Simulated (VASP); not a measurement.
# PH4I (P4/nmm) in VASP: single point with PBEsol+D3(BJ)

Aim: the single point of PH4I with PBEsol+D3(BJ).

Everything below comes from runs of VASP 6.6.1. Logs are shortened: lines on timing, memory, paths and dates and some standing lists are left out, and cuts for length are marked.

## 1. The cell of the first run

Symmetry: P4/nmm, No. 129, tetragonal system. Conventional cell: a = 6.359 Å, b = 6.359 Å, c = 4.653 Å, α = 90.00°, β = 90.00°, γ = 90.00°. H (site symmetry m) has 1 P at 1.40 Å within 1.9 Å. P (site symmetry -4m2) has 4 H at 1.40 Å within 1.9 Å. Within 3.8 Å of I (site symmetry 4mm) lie 16 H at 2.86 to 3.52 Å and 4 P at 3.67 Å.

## 2. Single point, PBEsol+D3(BJ)

POSCAR reads:

```
PH4I
1.0
    6.3589080000      0.0000000000      0.0000000000
    0.0000000000      6.3589080000      0.0000000000
    0.0000000000      0.0000000000      4.6528470000
H P I
8 2 2
Direct
    0.6787800000      0.5000000000      0.1765400000
    0.0000000000      0.1787800000      0.1765400000
    0.0000000000      0.8212200000      0.1765400000
    0.3212200000      0.5000000000      0.1765400000
    0.1787800000      0.0000000000      0.8234600000
    0.8212200000      0.0000000000      0.8234600000
    0.5000000000      0.6787800000      0.8234600000
    0.5000000000      0.3212200000      0.8234600000
    0.5000000000      0.5000000000      0.0000000000
    0.0000000000      0.0000000000      0.0000000000
    0.5000000000      0.0000000000      0.3927700000
    0.0000000000      0.5000000000      0.6072300000
```

INCAR.step1 reads:

```
ALGO     = Normal         # electronic algorithm
EDIFF    = 1E-6           # SCF threshold, eV
ENCUT    = 400            # plane-wave cutoff, eV
GGA      = PS             # functional
GGA_COMPAT= F            
ISIF     = 2              # what is computed and relaxed
ISMEAR   = 0              # smearing method
IVDW     = 12             # dispersion correction
LASPH    = T              # aspherical terms in the spheres
LCHARG   = T              # write CHGCAR
LORBIT   = 11             # projections on sites
LREAL    = F              # projectors in reciprocal space
LWAVE    = F              # write WAVECAR
NBANDS   = 28             # bands
NEDOS    = 2001           # points of the DOS
NELM     = 120            # most SCF steps
PREC     = Accurate       # precision mode
SIGMA    = 0.01           # smearing width, eV
```

KPOINTS.step1 reads:

```
k-points
0
Gamma
  3 3 4
```

INCAR.step2 reads:

```
ALGO     = Normal         # electronic algorithm
EDIFF    = 1E-6           # SCF threshold, eV
ENCUT    = 400            # plane-wave cutoff, eV
GGA      = PS             # functional
GGA_COMPAT= F            
ICHARG   = 11             # starting density
ISIF     = 2              # what is computed and relaxed
ISMEAR   = -5             # smearing method
IVDW     = 12             # dispersion correction
LASPH    = T              # aspherical terms in the spheres
LCHARG   = F              # write CHGCAR
LORBIT   = 10             # projections on sites
LREAL    = F              # projectors in reciprocal space
LWAVE    = F              # write WAVECAR
NEDOS    = 2001           # points of the DOS
NELM     = 120            # most SCF steps
PREC     = Accurate       # precision mode
SIGMA    = 0.01           # smearing width, eV
```

KPOINTS.step2 reads:

```
k-points
0
Gamma
  5 5 6
```

Potentials or basis: VASP PAW PBE potentials, release 64 (H, P, I).

Command:

```sh
$ cat potpaw_PBE.64/H/POTCAR potpaw_PBE.64/P/POTCAR potpaw_PBE.64/I/POTCAR > POTCAR
$ cp INCAR.step1 INCAR
$ cp KPOINTS.step1 KPOINTS
$ mpirun -np 1 vasp_std > vasp.out
$ cp INCAR.step2 INCAR
$ cp KPOINTS.step2 KPOINTS
$ mpirun -np 1 vasp_std > vasp.out
```

OUTCAR:

```text
EDIFF = 1E-6
   ENCUT = 400
   GGA = PS
   ICHARG = 11
   ISIF = 2
   ISMEAR = -5
   IVDW = 12
   LASPH = T
   LORBIT = 10
   LREAL = F
   NELM = 120
   PREC = Accurate
 IVDW          = 12

 ion  position               nearest neighbor table
   1  0.679  0.500  0.177-   9 1.40
   2  0.000  0.179  0.177-  10 1.40
   3  0.000  0.821  0.177-  10 1.40
   4  0.321  0.500  0.177-   9 1.40
   5  0.179  0.000  0.823-  10 1.40
   6  0.821  0.000  0.823-  10 1.40
   7  0.500  0.679  0.823-   9 1.40
   8  0.500  0.321  0.823-   9 1.40
   9  0.500  0.500  0.000-   1 1.40   4 1.40   7 1.40   8 1.40
  10  0.000  0.000  0.000-   2 1.40   3 1.40   5 1.40   6 1.40
  11  0.500  0.000  0.393-
  12  0.000  0.500  0.607-

  LATTYP: Found a simple tetragonal cell.
 ALAT       =     6.3589080000
 C/A-ratio  =     0.7317053494

  Lattice vectors:

 A1 = (   6.3589080000,   0.0000000000,   0.0000000000)
 A2 = (   0.0000000000,   6.3589080000,   0.0000000000)
 A3 = (   0.0000000000,   0.0000000000,   4.6528470000)

Analysis of symmetry for initial positions (statically):
=====================================================================
 Subroutine PRICEL returns:
 Original cell was already a primitive cell.

 Routine SETGRP: Setting up the symmetry group for a
 simple tetragonal supercell.

 Subroutine GETGRP returns: Found 16 space group operations
 (whereof  8 operations were pure point group operations)
 out of a pool of 16 trial point group operations.

The static configuration has the point symmetry D_2d.
 The point group associated with its full space group is D_4h.

Analysis of symmetry for dynamics (positions and initial velocities):
=====================================================================
 Subroutine PRICEL returns:
 Original cell was already a primitive cell.

 Routine SETGRP: Setting up the symmetry group for a
 simple tetragonal supercell.

 Subroutine GETGRP returns: Found 16 space group operations
 (whereof  8 operations were pure point group operations)
 out of a pool of 16 trial point group operations.

The dynamic configuration has the point symmetry D_2d.
 The point group associated with its full space group is D_4h.

 Subroutine INISYM returns: Found 16 space group operations
 (whereof  8 operations are pure point group operations),
 and found     1 'primitive' translations

----------------------------------------------------------------------------------------

                                     Primitive cell

  volume of cell :     188.1412

  direct lattice vectors                    reciprocal lattice vectors
     6.358908000  0.000000000  0.000000000     0.157259706  0.000000000  0.000000000
     0.000000000  6.358908000  0.000000000     0.000000000  0.157259706  0.000000000
     0.000000000  0.000000000  4.652847000     0.000000000  0.000000000  0.214922176

  length of vectors
     6.358908000  6.358908000  4.652847000     0.157259706  0.157259706  0.214922176

  position of ions in fractional coordinates (direct lattice)
     0.678780000  0.500000000  0.176540000
     0.000000000  0.178780000  0.176540000
     0.000000000  0.821220000  0.176540000
     0.321220000  0.500000000  0.176540000
     0.178780000  0.000000000  0.823460000
     0.821220000  0.000000000  0.823460000
     0.500000000  0.678780000  0.823460000
     0.500000000  0.321220000  0.823460000
     0.500000000  0.500000000  0.000000000
     0.000000000  0.000000000  0.000000000
     0.500000000  0.000000000  0.392770000
     0.000000000  0.500000000  0.607230000

  ion indices of the primitive-cell ions
   primitive index   ion index
                 1           1
                 2           2
                 3           3
                 4           4
                 5           5
                 6           6
                 7           7
                 8           8
                 9           9
[... 20 lines left out ...]
     0.031451941  0.031451941  0.035820363

  Shift w.r.t. Gamma in fractional coordinates (k-lattice)
     0.000000000  0.000000000  0.000000000

 TETIRR: Found    219 inequivalent tetrahedra from      900

 Subroutine IBZKPT returns following result:
 ===========================================

 Found     24 irreducible k-points:

 Following reciprocal coordinates:
            Coordinates               Weight
  0.000000  0.000000  0.000000      1.000000
  0.200000  0.000000  0.000000      4.000000
  0.400000  0.000000  0.000000      4.000000
  0.200000  0.200000  0.000000      4.000000
  0.400000  0.200000  0.000000      8.000000
  0.400000  0.400000  0.000000      4.000000
[... 16 lines left out ...]
  0.400000  0.200000  0.500000      8.000000
  0.400000  0.400000  0.500000      4.000000
   k-points           NKPTS =     24   k-points in BZ     NKDIM =     24   number of bands    NBANDS=     23
   number of dos      NEDOS =   2001   number of ions     NIONS =     12
   total plane-waves  NPLWV =  52920
   dimension x,y,z NGX =    42 NGY =   42 NGZ =   30
   dimension x,y,z NGXF=    84 NGYF=   84 NGZF=   60
   ions per type =               8   2   2
   NGX,Y,Z   is equivalent  to a cutoff of  10.98, 10.98, 10.72 a.u.
   NGXF,Y,Z  is equivalent  to a cutoff of  21.96, 21.96, 21.44 a.u.
 SYSTEM =  unknown system
   PREC   = accura    normal or accurate (medium, high low for compatibility)
   ISTART =      0    job   : 0-new  1-cont  2-samecut
   ICHARG =     11    charge: 1-file 2-atom 10-const
   ISPIN  =      1    spin polarized calculation?
   LNONCOLLINEAR =      F non collinear calculations
   LSORBIT =      F    spin-orbit coupling
   LASPH  =      T    aspherical Exc in radial PAW
   ENCUT  =  400.0 eV  29.40 Ry    5.42 a.u.  10.37 10.37  7.59*2*pi/ulx,y,z
   NELM   =    120;   NELMIN=  2; NELMDL=  0     # of ELM steps
   EDIFF  = 0.1E-05   stopping-criterion for ELM
   LREAL  =      F    real-space projection
   EDIFFG = 0.1E-04   stopping-criterion for IOM
   NSW    =      0    number of steps for IOM
   IBRION =     -1    ionic relax: 0-MD 1-quasi-New 2-CG
   NFREE  =      0    steps in history (QN), initial steepest desc. (CG)
   ISIF   =      2    stress and relaxation
   ISYM   =      2    0-nonsym 1-usesym 2-fastsym
   POTIM  = 0.5000    time-step for ionic-motion
   TEBEG  =    0.0;   TEEND  =   0.0 temperature during run
   PSTRESS=    0.0 pullay stress
   NELECT =      32.0000    total number of electrons
   NUPDOWN=      -1.0000    fix difference up-down
   EMIN   =  10.00;   EMAX   =-10.00  energy-range for DOS
   EFERMI =   0.00;   METHOD = LEGACY
   ISMEAR =    -5;   SIGMA  =   0.01  broadening in eV -4-tet -1-fermi 0-gaus
   EFERMI_NEDOS =   21; number of points for ismear=-14 and -15
   IALGO  =     38    algorithm
   IMIX   =      4    mixing-type and parameters
     AMIX     =   0.40;   BMIX     =  1.00
     AMIX_MAG =   1.60;   BMIX_MAG =  1.00
  volume/ion in A,a.u.               =      15.68       105.80
  Fermi-wavevector in a.u.,A,eV,Ry     =   0.907048  1.714072 11.194001  0.822736
  Thomas-Fermi vector in A             =   2.030809
   LORBIT       =     10    0 simple, 1 ext, 2 COOP (PROOUT), +10 PAW based schemes
   GGA     = PS    functional components
   LHFCALC =     F    Hartree Fock is set to
   AEXX    =    0.0000 exact exchange contribution
   IVDW    =    12    specifies the selected vdW correction
   LEPSILON=     F    determine dielectric tensor
   LRPA    =     F    only Hartree local field effects (RPA)
 non-spin polarized calculation
 Fermi weights with tetrahedron method with Bloechl corrections
  energy-cutoff  :      400.00
  volume of cell :      188.14
 maximum number of plane-waves:      3436
 NGX is ok and might be reduce to    42

 number of electron      32.0000009 magnetization

 Free energy of the ion-electron system (eV)
  ---------------------------------------------------
  ext. energy  EPLUGINS =         0.00000000
  ---------------------------------------------------
  free energy    TOTEN  =       -42.43775174 eV

  energy without entropy =      -42.43775174  energy(sigma->0) =      -42.43775174

 E-fermi :   0.9694     XC(G=0):  -8.0820

 val. band max:        0.9691533835   @ k =   0.0000   0.0000   0.0000
 cond. band min:       4.7642450738   @ k =   0.4000   0.4000   0.5000
 fundamental gap:      3.7950916902
 Fermi energy:         0.9693571952

 k-point     1 :       0.0000    0.0000    0.0000
  band No.  band energies     occupation
      1     -11.6907      2.00000
      2     -11.2448      2.00000
      3      -9.5638      2.00000
      4      -9.3925      2.00000
      5      -4.9858      2.00000
      6      -4.9858      2.00000
[... 613 lines left out ...]
     22       5.6150      0.00000
     23       5.7203      0.00000

------------------------ aborting loop because EDIFF is reached ----------------------------------------

 Edisp (eV)   -1.15196

 E8    (eV) :    -0.6698

  FORCE on cell =-STRESS in cart. coord.  units (eV):
  Direction    XX          YY          ZZ          XY          YZ          ZX
  --------------------------------------------------------------------------------------
  -------------------------------------------------------------------------------------
  Total      -1.00436    -1.00436    -1.14096     0.00000     0.00000     0.00000
  in kB      -8.55292    -8.55292    -9.71621     0.00000     0.00000     0.00000
  external pressure =       -8.94 kB  Pullay stress =        0.00 kB

 VOLUME and BASIS-vectors are now :
 -----------------------------------------------------------------------------
  energy-cutoff  :      400.00
  volume of cell :      188.14
      direct lattice vectors                 reciprocal lattice vectors
     6.358908000  0.000000000  0.000000000     0.157259706  0.000000000  0.000000000
     0.000000000  6.358908000  0.000000000     0.000000000  0.157259706  0.000000000
     0.000000000  0.000000000  4.652847000     0.000000000  0.000000000  0.214922176

 POSITION                                       TOTAL-FORCE (eV/Angst)
 -----------------------------------------------------------------------------------
      4.31630      3.17945      0.82141         0.418822      0.000000      0.291277
      0.00000      1.13685      0.82141         0.000000      0.418822      0.291277
      0.00000      5.22206      0.82141         0.000000     -0.418822      0.291277
      2.04261      3.17945      0.82141        -0.418822      0.000000      0.291277
      1.13685      0.00000      3.83143         0.418822      0.000000     -0.291277
      5.22206      0.00000      3.83143        -0.418822      0.000000     -0.291277
      3.17945      4.31630      3.83143         0.000000      0.418822     -0.291277
      3.17945      2.04261      3.83143         0.000000     -0.418822     -0.291277
      3.17945      3.17945      0.00000         0.000000     -0.000000      0.000000
      0.00000      0.00000      0.00000         0.000000      0.000000      0.000000
      3.17945      0.00000      1.82750         0.000000     -0.000000      0.045275
      0.00000      3.17945      2.82535         0.000000      0.000000     -0.045275
 -----------------------------------------------------------------------------------
    total drift:                               -0.000000     -0.000000      0.000000

  FREE ENERGIE OF THE ION-ELECTRON SYSTEM (eV)
  ---------------------------------------------------
  free  energy   TOTEN  =       -43.5897125363 eV

  energy  without entropy=      -43.5897125363  energy(sigma->0) =      -43.58971254

 total charge

# of ion       s       p       d       tot
------------------------------------------
    1        0.550   0.027   0.000   0.577
    2        0.550   0.027   0.000   0.577
    3        0.550   0.027   0.000   0.577
    4        0.550   0.027   0.000   0.577
    5        0.550   0.027   0.000   0.577
    6        0.550   0.027   0.000   0.577
    7        0.550   0.027   0.000   0.577
    8        0.550   0.027   0.000   0.577
    9        0.996   1.629   0.000   2.626
   10        0.996   1.629   0.000   2.626
   11        1.499   2.794   0.003   4.296
   12        1.499   2.794   0.003   4.296
--------------------------------------------------
tot          9.393   9.063   0.007  18.462
```

It took 82 s on 1 thread of Intel Xeon (Emerald Rapids), shared host; peak memory 0.24 GiB.

Results:

```
Valence electrons inside the program's atomic spheres : H 0.58; P 2.63; I 4.30
Dispersion energy per atom                            : -0.096 eV
```

Levels at points of the mesh, in eV from the valence-band top:
| k point | band 13 | band 14 | band 15 | band 16 | band 17 | band 18 | band 19 | band 20 |
| --- | --- | --- | --- | --- | --- | --- | --- | --- |
| (0.00, 0.00, 0.00) | -0.33 | -0.07 | 0.00 | 0.00 | 3.80 | 3.83 | 4.40 | 4.40 |
| (0.00, 0.00, 0.50) | -1.33 | -1.25 | -0.45 | -0.45 | 5.30 | 5.43 | 5.60 | 5.76 |

Caveat: the PAW data sets were made with another functional, which shifts forces and pressure a little; spin-orbit coupling is left out, which moves the levels of the heavy elements.
